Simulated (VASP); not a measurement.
# YNi2B2C: zone-centre modes, functional by functional, part 2 of 4

Aim: the vibrations of YNi2B2C at the zone centre, at several levels of theory. The starting structure is a computed structure from the Materials Project.

VASP 6.6.1.

## (2) Modes with LDA+U (Ni d 6.2 eV) (continued)

Level of this step: LDA, DFT+U (Ni d 6.2 eV), spin-polarised from a ferromagnetic start; plane waves and PAW (Y_sv, Ni, C, B) (VASP).

Parts of OUTCAR (step 2):

```text
ion  position               nearest neighbor table
   1  0.500  0.500  0.000-   4 2.49   4 2.49   4 2.49   4 2.49   5 2.90   6 2.90   5 2.90   6 2.90
                             5 2.90   6 2.90   5 2.90   6 2.90   3 2.96   3 2.96   2 2.96   2 2.96
   2  0.250  0.750  0.500-   5 1.97   6 1.97   6 1.97   5 1.97   3 2.49   3 2.49   3 2.49   3 2.49
                             1 2.96   1 2.96   1 2.96   1 2.96
   3  0.750  0.250  0.500-   5 1.97   6 1.97   6 1.97   5 1.97   2 2.49   2 2.49   2 2.49   2 2.49
                             1 2.96   1 2.96   1 2.96   1 2.96
   4  0.000  0.000  0.000-   5 1.49   6 1.49   1 2.49   1 2.49   1 2.49   1 2.49
   5  0.156  0.156  0.313-   4 1.49   3 1.97   2 1.97   2 1.97   3 1.97   1 2.90   1 2.90   1 2.90
                             1 2.90
   6  0.844  0.844  0.687-   4 1.49   3 1.97   2 1.97   3 1.97   2 1.97   1 2.90   1 2.90   1 2.90
                             1 2.90

  LATTYP: Found a body centered tetragonal cell.
 ALAT       =     3.5209732691
 C/A-ratio  =     2.6985326590

 Subroutine GETGRP returns: Found 16 space group operations
 (whereof 16 operations were pure point group operations)

The static configuration has the point symmetry D_4h.

 Found     59 irreducible k-points:

   k-points           NKPTS =     59   k-points in BZ     NKDIM =     59   number of bands    NBANDS=     31

   dimension x,y,z NGX =    28 NGY =   28 NGZ =   40
   dimension x,y,z NGXF=    56 NGYF=   56 NGZF=   80

   ENCUT  =  520.0 eV  38.22 Ry    6.18 a.u.   6.55  6.55  9.97*2*pi/ulx,y,z

   NELECT =      41.0000    total number of electrons

 k-points in reciprocal lattice and weights: Automatic mesh
   0.00000000  0.00000000  0.00000000       0.002
   0.12500000  0.00000000  0.00000000       0.016
   0.25000000  0.00000000  0.00000000       0.016
   0.37500000  0.00000000 -0.00000000       0.016
   0.50000000  0.00000000  0.00000000       0.008
   0.12500000  0.12500000  0.00000000       0.016
   0.25000000  0.12500000  0.00000000       0.031
   0.37500000  0.12500000  0.00000000       0.031
   0.50000000  0.12500000 -0.00000000       0.031
[...]
0.12500000  0.12500000  0.37500000       0.008
   0.00000000  0.00000000  0.50000000       0.002

atom =   2  type =  2  l = 2

 onsite density matrix

spin component  1

  0.8761 -0.0000 -0.0000  0.0000 -0.0000
 -0.0000  0.8897  0.0000  0.0000 -0.0000
 -0.0000  0.0000  0.9290 -0.0000 -0.0003
  0.0000  0.0000 -0.0000  0.8891 -0.0000
 -0.0000 -0.0000 -0.0003 -0.0000  0.8835

spin component  2

 occupancies and eigenvectors

  o =  0.8761  v =  0.0000  0.0000  0.0000  0.0000  0.0000  1.0000  0.0000 -0.0000 -0.0000  0.0000      0.0000  0.0000  0.0000  0.0000  0.0000  0.0000  0.0000  0.0000  0.0000  0.0000
  o =  0.8761  v =  1.0000  0.0000 -0.0000 -0.0000  0.0000  0.0000  0.0000  0.0000  0.0000  0.0000      0.0000  0.0000  0.0000  0.0000  0.0000  0.0000  0.0000  0.0000  0.0000  0.0000
  o =  0.8835  v =  0.0000 -0.0000 -0.0055 -0.0000 -1.0000  0.0000  0.0000  0.0000  0.0000  0.0000      0.0000  0.0000  0.0000  0.0000  0.0000  0.0000  0.0000  0.0000  0.0000  0.0000
  o =  0.8835  v =  0.0000  0.0000  0.0000  0.0000  0.0000  0.0000 -0.0000 -0.0055 -0.0000 -1.0000      0.0000  0.0000  0.0000  0.0000  0.0000  0.0000  0.0000  0.0000  0.0000  0.0000
  o =  0.8891  v =  0.0000  0.0000  0.0000  0.0000  0.0000 -0.0000  0.0000 -0.0000 -1.0000  0.0000      0.0000  0.0000  0.0000  0.0000  0.0000  0.0000  0.0000  0.0000  0.0000  0.0000
  o =  0.8891  v = -0.0000  0.0000 -0.0000 -1.0000  0.0000  0.0000  0.0000  0.0000  0.0000  0.0000      0.0000  0.0000  0.0000  0.0000  0.0000  0.0000  0.0000  0.0000  0.0000  0.0000
  o =  0.8897  v =  0.0000  0.0000  0.0000  0.0000  0.0000  0.0000 -1.0000  0.0000 -0.0000  0.0000      0.0000  0.0000  0.0000  0.0000  0.0000  0.0000  0.0000  0.0000  0.0000  0.0000
  o =  0.8897  v =  0.0000 -1.0000  0.0000 -0.0000  0.0000  0.0000  0.0000  0.0000  0.0000  0.0000      0.0000  0.0000  0.0000  0.0000  0.0000  0.0000  0.0000  0.0000  0.0000  0.0000
  o =  0.9290  v =  0.0000  0.0000  0.0000  0.0000  0.0000  0.0000 -0.0000 -1.0000  0.0000  0.0055      0.0000  0.0000  0.0000  0.0000  0.0000  0.0000  0.0000  0.0000  0.0000  0.0000
  o =  0.9290  v =  0.0000 -0.0000 -1.0000  0.0000  0.0055  0.0000  0.0000  0.0000  0.0000  0.0000      0.0000  0.0000  0.0000  0.0000  0.0000  0.0000  0.0000  0.0000  0.0000  0.0000

atom =   3  type =  2  l = 2

 onsite density matrix

spin component  1

  0.8761 -0.0000  0.0000  0.0000 -0.0000
 -0.0000  0.8891  0.0000 -0.0000 -0.0000
  0.0000  0.0000  0.9290 -0.0000  0.0003
  0.0000 -0.0000 -0.0000  0.8897 -0.0000
 -0.0000 -0.0000  0.0003 -0.0000  0.8835

spin component  2

 occupancies and eigenvectors

  o =  0.8761  v =  0.0000  0.0000  0.0000  0.0000  0.0000  1.0000  0.0000 -0.0000 -0.0000  0.0000      0.0000  0.0000  0.0000  0.0000  0.0000  0.0000  0.0000  0.0000  0.0000  0.0000
  o =  0.8761  v =  1.0000  0.0000 -0.0000 -0.0000  0.0000  0.0000  0.0000  0.0000  0.0000  0.0000      0.0000  0.0000  0.0000  0.0000  0.0000  0.0000  0.0000  0.0000  0.0000  0.0000
  o =  0.8835  v = -0.0000  0.0000 -0.0055  0.0000  1.0000  0.0000  0.0000  0.0000  0.0000  0.0000      0.0000  0.0000  0.0000  0.0000  0.0000  0.0000  0.0000  0.0000  0.0000  0.0000
  o =  0.8835  v =  0.0000  0.0000  0.0000  0.0000  0.0000 -0.0000  0.0000 -0.0055  0.0000  1.0000      0.0000  0.0000  0.0000  0.0000  0.0000  0.0000  0.0000  0.0000  0.0000  0.0000
  o =  0.8891  v =  0.0000  0.0000  0.0000  0.0000  0.0000 -0.0000  1.0000 -0.0000 -0.0000 -0.0000      0.0000  0.0000  0.0000  0.0000  0.0000  0.0000  0.0000  0.0000  0.0000  0.0000
  o =  0.8891  v =  0.0000 -1.0000  0.0000  0.0000  0.0000  0.0000  0.0000  0.0000  0.0000  0.0000      0.0000  0.0000  0.0000  0.0000  0.0000  0.0000  0.0000  0.0000  0.0000  0.0000
  o =  0.8897  v =  0.0000  0.0000  0.0000  0.0000  0.0000  0.0000  0.0000  0.0000  1.0000 -0.0000      0.0000  0.0000  0.0000  0.0000  0.0000  0.0000  0.0000  0.0000  0.0000  0.0000
  o =  0.8897  v =  0.0000  0.0000  0.0000  1.0000 -0.0000  0.0000  0.0000  0.0000  0.0000  0.0000      0.0000  0.0000  0.0000  0.0000  0.0000  0.0000  0.0000  0.0000  0.0000  0.0000
  o =  0.9290  v =  0.0000  0.0000  0.0000  0.0000  0.0000  0.0000 -0.0000 -1.0000  0.0000 -0.0055      0.0000  0.0000  0.0000  0.0000  0.0000  0.0000  0.0000  0.0000  0.0000  0.0000
  o =  0.9290  v =  0.0000 -0.0000 -1.0000  0.0000 -0.0055  0.0000  0.0000  0.0000  0.0000  0.0000      0.0000  0.0000  0.0000  0.0000  0.0000  0.0000  0.0000  0.0000  0.0000  0.0000

 average (electrostatic) potential at core
       1 -31.9806       2 -82.0891       3 -82.0891       4 -50.8034       5 -29.8119
       6 -29.8074

[...]
0.000000  0.000000  0.000000     0.000000    0.000000    0.000000
      0.000000 -0.000000 -1.486083    -0.094453    0.672226   -0.000000
     -1.760487  1.760487 -3.264648     0.094453   -0.672226    0.000000

   4 f  =   15.936210 THz   100.130161 2PiTHz  531.574751 cm-1    65.906840 meV
             X         Y         Z           dx          dy          dz
     -1.760487  1.760487  0.000000    -0.000000   -0.000000    0.000000
      0.000000  1.760487 -2.375365    -0.196040    0.027545    0.000000
     -1.760487 -0.000000 -2.375365     0.196040   -0.027545   -0.000000
      0.000000  0.000000  0.000000     0.000000   -0.000000   -0.000000
      0.000000 -0.000000 -1.486083    -0.672226   -0.094453   -0.000000
     -1.760487  1.760487 -3.264648     0.672226    0.094453    0.000000

   5 f  =   15.683531 THz    98.542530 2PiTHz  523.146273 cm-1    64.861842 meV
             X         Y         Z           dx          dy          dz
     -1.760487  1.760487  0.000000     0.000488   -0.001148    0.000000
      0.000000  1.760487 -2.375365     0.095628   -0.224684   -0.000000
     -1.760487 -0.000000 -2.375365     0.095628   -0.224684   -0.000000
      0.000000  0.000000  0.000000     0.061735   -0.145051    0.000000
      0.000000 -0.000000 -1.486083    -0.256187    0.601926    0.000000
     -1.760487  1.760487 -3.264648    -0.256187    0.601926    0.000000

   6 f  =   15.683531 THz    98.542530 2PiTHz  523.146273 cm-1    64.861842 meV
             X         Y         Z           dx          dy          dz
     -1.760487  1.760487  0.000000    -0.001148   -0.000488   -0.000000
      0.000000  1.760487 -2.375365    -0.224684   -0.095628    0.000000
     -1.760487 -0.000000 -2.375365    -0.224684   -0.095628    0.000000
      0.000000  0.000000  0.000000    -0.145051   -0.061735   -0.000000
      0.000000 -0.000000 -1.486083     0.601926    0.256187   -0.000000
     -1.760487  1.760487 -3.264648     0.601926    0.256187   -0.000000

   7 f  =   13.046181 THz    81.971573 2PiTHz  435.173757 cm-1    53.954645 meV
             X         Y         Z           dx          dy          dz
     -1.760487  1.760487  0.000000     0.182478   -0.239028    0.000000
      0.000000  1.760487 -2.375365     0.039811   -0.052149   -0.000000
     -1.760487 -0.000000 -2.375365     0.039811   -0.052149   -0.000000
      0.000000  0.000000  0.000000    -0.570931    0.747864    0.000000
      0.000000 -0.000000 -1.486083    -0.053756    0.070416    0.000000
     -1.760487  1.760487 -3.264648    -0.053756    0.070416    0.000000

   8 f  =   13.046181 THz    81.971573 2PiTHz  435.173757 cm-1    53.954645 meV
             X         Y         Z           dx          dy          dz
     -1.760487  1.760487  0.000000     0.239028    0.182478    0.000000
      0.000000  1.760487 -2.375365     0.052149    0.039811   -0.000000
     -1.760487 -0.000000 -2.375365     0.052149    0.039811   -0.000000
      0.000000  0.000000  0.000000    -0.747864   -0.570931    0.000000
      0.000000 -0.000000 -1.486083    -0.070416   -0.053756    0.000000
     -1.760487  1.760487 -3.264648    -0.070416   -0.053756    0.000000

   9 f  =   11.551739 THz    72.581717 2PiTHz  385.324536 cm-1    47.774132 meV
             X         Y         Z           dx          dy          dz
     -1.760487  1.760487  0.000000     0.000000   -0.000000   -0.102662
      0.000000  1.760487 -2.375365     0.000000   -0.000000    0.379954
     -1.760487 -0.000000 -2.375365     0.000000   -0.000000    0.379954
      0.000000  0.000000  0.000000    -0.000000    0.000000   -0.504071
      0.000000 -0.000000 -1.486083    -0.000000    0.000000   -0.472569
     -1.760487  1.760487 -3.264648    -0.000000    0.000000   -0.472569

  10 f  =    7.331871 THz    46.067502 2PiTHz  244.564878 cm-1    30.322167 meV
             X         Y         Z           dx          dy          dz
     -1.760487  1.760487  0.000000     0.000000   -0.000000    0.000000
      0.000000  1.760487 -2.375365    -0.422535   -0.531294   -0.000000
     -1.760487 -0.000000 -2.375365     0.422535    0.531294    0.000000
      0.000000  0.000000  0.000000    -0.000000   -0.000000   -0.000000
      0.000000 -0.000000 -1.486083     0.123223   -0.154941    0.000000
     -1.760487  1.760487 -3.264648    -0.123223    0.154941   -0.000000

  11 f  =    7.331871 THz    46.067502 2PiTHz  244.564878 cm-1    30.322167 meV
             X         Y         Z           dx          dy          dz
     -1.760487  1.760487  0.000000    -0.000000   -0.000000    0.000000
      0.000000  1.760487 -2.375365     0.531294   -0.422535   -0.000000
     -1.760487 -0.000000 -2.375365    -0.531294    0.422535    0.000000
      0.000000  0.000000  0.000000    -0.000000   -0.000000   -0.000000
      0.000000 -0.000000 -1.486083    -0.154941   -0.123223   -0.000000
     -1.760487  1.760487 -3.264648     0.154941    0.123223    0.000000

  12 f  =    6.176269 THz    38.806644 2PiTHz  206.018165 cm-1    25.542986 meV
             X         Y         Z           dx          dy          dz
     -1.760487  1.760487  0.000000     0.000000    0.000000   -0.000000
      0.000000  1.760487 -2.375365     0.000000   -0.000000    0.707107
     -1.760487 -0.000000 -2.375365    -0.000000    0.000000   -0.707107
      0.000000  0.000000  0.000000    -0.000000   -0.000000    0.000000
      0.000000 -0.000000 -1.486083    -0.000000   -0.000000    0.000000
     -1.760487  1.760487 -3.264648     0.000000    0.000000    0.000000

  13 f  =    5.380459 THz    33.806421 2PiTHz  179.472793 cm-1    22.251780 meV
             X         Y         Z           dx          dy          dz
     -1.760487  1.760487  0.000000     0.000000   -0.000000   -0.786694
      0.000000  1.760487 -2.375365    -0.000000    0.000000    0.333138
     -1.760487 -0.000000 -2.375365    -0.000000    0.000000    0.333138
      0.000000  0.000000  0.000000     0.000000   -0.000000    0.244492
      0.000000 -0.000000 -1.486083    -0.000000    0.000000    0.222906
     -1.760487  1.760487 -3.264648    -0.000000    0.000000    0.222906
    [... 42 further lines ...]
      0.000000  0.000000  0.000000    -0.207244    0.083566   -0.000000
      0.000000 -0.000000 -1.486083    -0.196865    0.079381   -0.000000
     -1.760487  1.760487 -3.264648    -0.196865    0.079381   -0.000000

 ELASTIC MODULI CONTR FROM IONIC RELAXATION (kBar)
 Direction    XX          YY          ZZ          XY          YZ          ZX
 --------------------------------------------------------------------------------
 XX        -249.8844     32.6267    432.9930      0.0000      0.0000      0.0000
 YY          32.6267   -249.8844    432.9930      0.0000     -0.0000     -0.0000
 ZZ         432.9930    432.9930  -1725.9034      0.0000     -0.0000      0.0000
 XY           0.0000      0.0000      0.0000     -0.0000      0.0000     -0.0000
 YZ           0.0000     -0.0000     -0.0000      0.0000   -258.7813     -0.0000
 ZX           0.0000     -0.0000      0.0000     -0.0000     -0.0000   -258.7813
 --------------------------------------------------------------------------------

 total charge
# of ion       s       p       d       f       tot
--------------------------------------------------
    1        2.175   6.485   1.185   0.080   9.925
    2        0.569   0.650   8.890   0.000  10.110
    3        0.569   0.650   8.890   0.000  10.110
    4        0.879   1.667   0.000   0.000   2.545
    5        0.712   1.272   0.000   0.000   1.984
    6        0.712   1.272   0.000   0.000   1.984
--------------------------------------------------
tot          5.616  11.997  18.965   0.080  36.658

 magnetization (x)
# of ion       s       p       d       f       tot
--------------------------------------------------
    1        0.000  -0.000  -0.000  -0.000   0.000
    2       -0.000  -0.000   0.000   0.000  -0.000
    3       -0.000  -0.000   0.000   0.000  -0.000
    4        0.000   0.000   0.000   0.000   0.000
    5       -0.000  -0.000   0.000   0.000  -0.000
    6       -0.000  -0.000   0.000   0.000  -0.000
--------------------------------------------------
tot          0.000  -0.000  -0.000  -0.000  -0.000

[... 1 further part left out ...]
[key lines of the parts left out:]
E-fermi :   7.8015
```

The last energy, forces, stress and levels in OUTCAR belong to the last displaced cell, not to the cell of POSCAR.

LDA+U (Ni d 6.2 eV): the zone-centre modes are at the top A2u (3) 1305.3, A1g 878.0, Eg (2) 531.6, Eu (3) 523.1 cm⁻¹, at the bottom Eg (1) 244.6, B1g 206.0, A2u (1) 179.5, Eu (1) 143.4 cm⁻¹, with 2 more of the listed ones between.

## (3) Modes with LDA+U (Ni d 6.2 eV) at the given cell

The atoms were first relaxed in the fixed cell, in a run that isn't shown.

INCAR reads:

```
SYSTEM = YNi2B2C
PREC = Accurate
ENCUT = 520
EDIFF = 1E-08
NELM = 100
ISMEAR = 0
SIGMA = 0.05
LREAL = .FALSE.
ALGO = Normal
GGA = CA
NBANDS = 31
ISPIN = 2
MAGMOM = 0 1 1 0 0 0
LDAU = .TRUE.
LDAUTYPE = 2
LDAUL = -1 2 -1 -1
LDAUU = 0 6.2 0 0
LDAUJ = 0 0 0 0
LDAUPRINT = 1
LASPH = .TRUE.
LMAXMIX = 4
LORBIT = 11
LWAVE = .FALSE.
LCHARG = .FALSE.
KPAR = 8
IBRION = 6
NFREE = 2
POTIM = 0.015
NSW = 1
ISIF = 2
```

POSCAR reads:

```
YNi2B2C
1.0
   -3.5487900000      0.0000000000      0.0000000000
    0.0000000000      3.5487900000      0.0000000000
    1.7743950000     -1.7743950000     -5.1862560000
Y Ni C B
1 2 1 2
Direct
    0.5000000000      0.5000000000      0.0000000000
    0.2500000000      0.7500000000      0.5000000000
    0.7500000000      0.2500000000      0.5000000000
    0.0000000000      0.0000000000      0.0000000000
    0.1476386903      0.1476386903      0.2952773806
    0.8523613097      0.8523613097      0.7047226194
```

KPOINTS reads:

```
Automatic mesh
0
Gamma
8 8 8
0 0 0
```

Potentials, in the order of the species: Y_sv, Ni, C and B (LDA family, release 64).

Launch:

```console
$ mpirun -np 8 vasp_std
```

The program printed:

```text
[banner, memory and clock lines left out]
running    8 mpi-ranks, on    1 nodes
[...]
[... a notice as in an earlier step ...]

 LDA part: xc-table for (Slater(with rela. corr.)+CA(PZ))
 , standard interpolation
 POSCAR, INCAR and KPOINTS ok, starting setup
[...]
entering main loop
       N       E                     dE             d eps       ncg     rms          rms(c)
DAV:   1     0.277290590679E+03    0.27729E+03   -0.18868E+04  7316   0.153E+03
DAV:   2    -0.182388773118E+02   -0.29553E+03   -0.28052E+03  7526   0.354E+02
DAV:   3    -0.466138933427E+02   -0.28375E+02   -0.27500E+02  9812   0.114E+02
DAV:   4    -0.478651051996E+02   -0.12512E+01   -0.12434E+01 10156   0.202E+01
[...]
DAV:  19    -0.411608680248E+02   -0.11919E-06   -0.61739E-07  9461   0.593E-03    0.326E-03
DAV:  20    -0.411608680080E+02    0.16837E-07   -0.15951E-07  9221   0.369E-03    0.121E-03
DAV:  21    -0.411608680056E+02    0.24429E-08   -0.32297E-08  5925   0.150E-03
[...]
2 F= -.41160128E+02 E0= -.41158610E+02  d E =-.303511E-02  mag=    -0.0000
   3 F= -.41160128E+02 E0= -.41158610E+02  d E =-.303509E-02  mag=    -0.0000
   4 F= -.41160367E+02 E0= -.41158836E+02  d E =-.306022E-02  mag=     0.0000
   5 F= -.41160367E+02 E0= -.41158836E+02  d E =-.306021E-02  mag=    -0.0000
   6 F= -.41159906E+02 E0= -.41158394E+02  d E =-.302340E-02  mag=    -0.0000
   7 F= -.41159905E+02 E0= -.41158393E+02  d E =-.302337E-02  mag=     0.0000
   8 F= -.41160023E+02 E0= -.41158511E+02  d E =-.302387E-02  mag=     0.0000
   9 F= -.41160023E+02 E0= -.41158511E+02  d E =-.302387E-02  mag=     0.0000
  10 F= -.41159994E+02 E0= -.41158464E+02  d E =-.305887E-02  mag=     0.0000
  11 F= -.41159994E+02 E0= -.41158464E+02  d E =-.305887E-02  mag=     0.0000
  12 F= -.41156670E+02 E0= -.41155144E+02  d E =-.305233E-02  mag=     0.0000
  13 F= -.41156670E+02 E0= -.41155144E+02  d E =-.305233E-02  mag=     0.0000
  14 F= -.41160181E+02 E0= -.41158657E+02  d E =-.304949E-02  mag=     0.0000
  15 F= -.41160181E+02 E0= -.41158657E+02  d E =-.304947E-02  mag=     0.0000
  16 F= -.41158424E+02 E0= -.41156826E+02  d E =-.319450E-02  mag=     0.0000
  17 F= -.41158581E+02 E0= -.41157070E+02  d E =-.302208E-02  mag=    -0.0000
 Finite differences progress:
  Degree of freedom:   8/  8
  Displacement:        2/  2
  Total:              16/ 16
```

Wall time 8.2 min (8 MPI ranks of Intel Xeon 6975P-C (Granite Rapids), shared host); peak memory 7.1 GiB; 66 min of CPU time.

From OUTCAR (step 3):

```text
  Total       -6.3022707     -6.3022707     -9.6927520      0.0000000     -0.0000000      0.0000000
  in kB     -154.5941610   -154.5941610   -237.7623758      0.0000000     -0.0000000      0.0000000
  external PRESSURE =    -182.3168993 kB  Pullay stress =       0.0000000 kB

 POSITION                                       TOTAL-FORCE (eV/Angst)
 -----------------------------------------------------------------------------------
     -1.77439      1.77439      0.00000        -0.000000      0.000000     -0.009501
      0.00000      1.77439     -2.59313        -0.000000      0.000000     -0.025695
     -1.77439      0.00000     -2.59313        -0.000000      0.000000     -0.025695
      0.00000      0.00000      0.00000         0.000000     -0.000000     -0.226409
      0.00000      0.00000     -1.54638         0.000000     -0.000000      0.303129
     -1.77439      1.77439     -3.65487        -0.000000      0.000000     -0.015829
 -----------------------------------------------------------------------------------
    total drift:                                0.000000     -0.000000      0.000014

  FREE ENERGIE OF THE ION-ELECTRON SYSTEM (eV)
  ---------------------------------------------------
  free  energy   TOTEN  =       -41.1585807035 eV

  energy  without entropy=      -41.1555586227  energy(sigma->0) =      -41.15706966

 magnetization (x)
# of ion       s       p       d       f       tot
--------------------------------------------------
    1       -0.000   0.000   0.000   0.000  -0.000
    2        0.000  -0.000   0.000   0.000   0.000
    3        0.000  -0.000   0.000   0.000   0.000
    4        0.000  -0.000   0.000   0.000  -0.000
    5        0.000  -0.000   0.000   0.000   0.000
    6        0.000  -0.000   0.000   0.000   0.000
--------------------------------------------------
tot          0.000  -0.000   0.000   0.000   0.000

[... 1 part as in an earlier step ...]

[... 2 further parts left out ...]
[key lines of the parts left out:]
E-fermi :   6.6259
```

The last energy, forces and stress in OUTCAR belong to the last displaced cell, not to that of POSCAR.

With LDA+U (Ni d 6.2 eV) at the given cell the modes are at the top A2u (3) 1112.7, A1g 745.8 cm⁻¹, at the bottom A2u (1) 146.9, Eu (1) 124.1 cm⁻¹, with 6 more of the listed ones between; the largest shift is -192.6 cm⁻¹, in A2u (3), from LDA+U (Ni d 6.2 eV).

(Continued in part 3 of 4.)

[Lines on the potential files, build, host, timing and source positions are cut from VASP's logs without a mark.]

[Logs are printed without paths, hosts, clocks, repeated set-up lines and the standing remarks that a program may print on its own settings, such as how far it seeks lower states.]

[Hosts, paths, dates, database ids (printed as entryN), source tags and the programs' standing remarks are cut or masked in the printed files.]
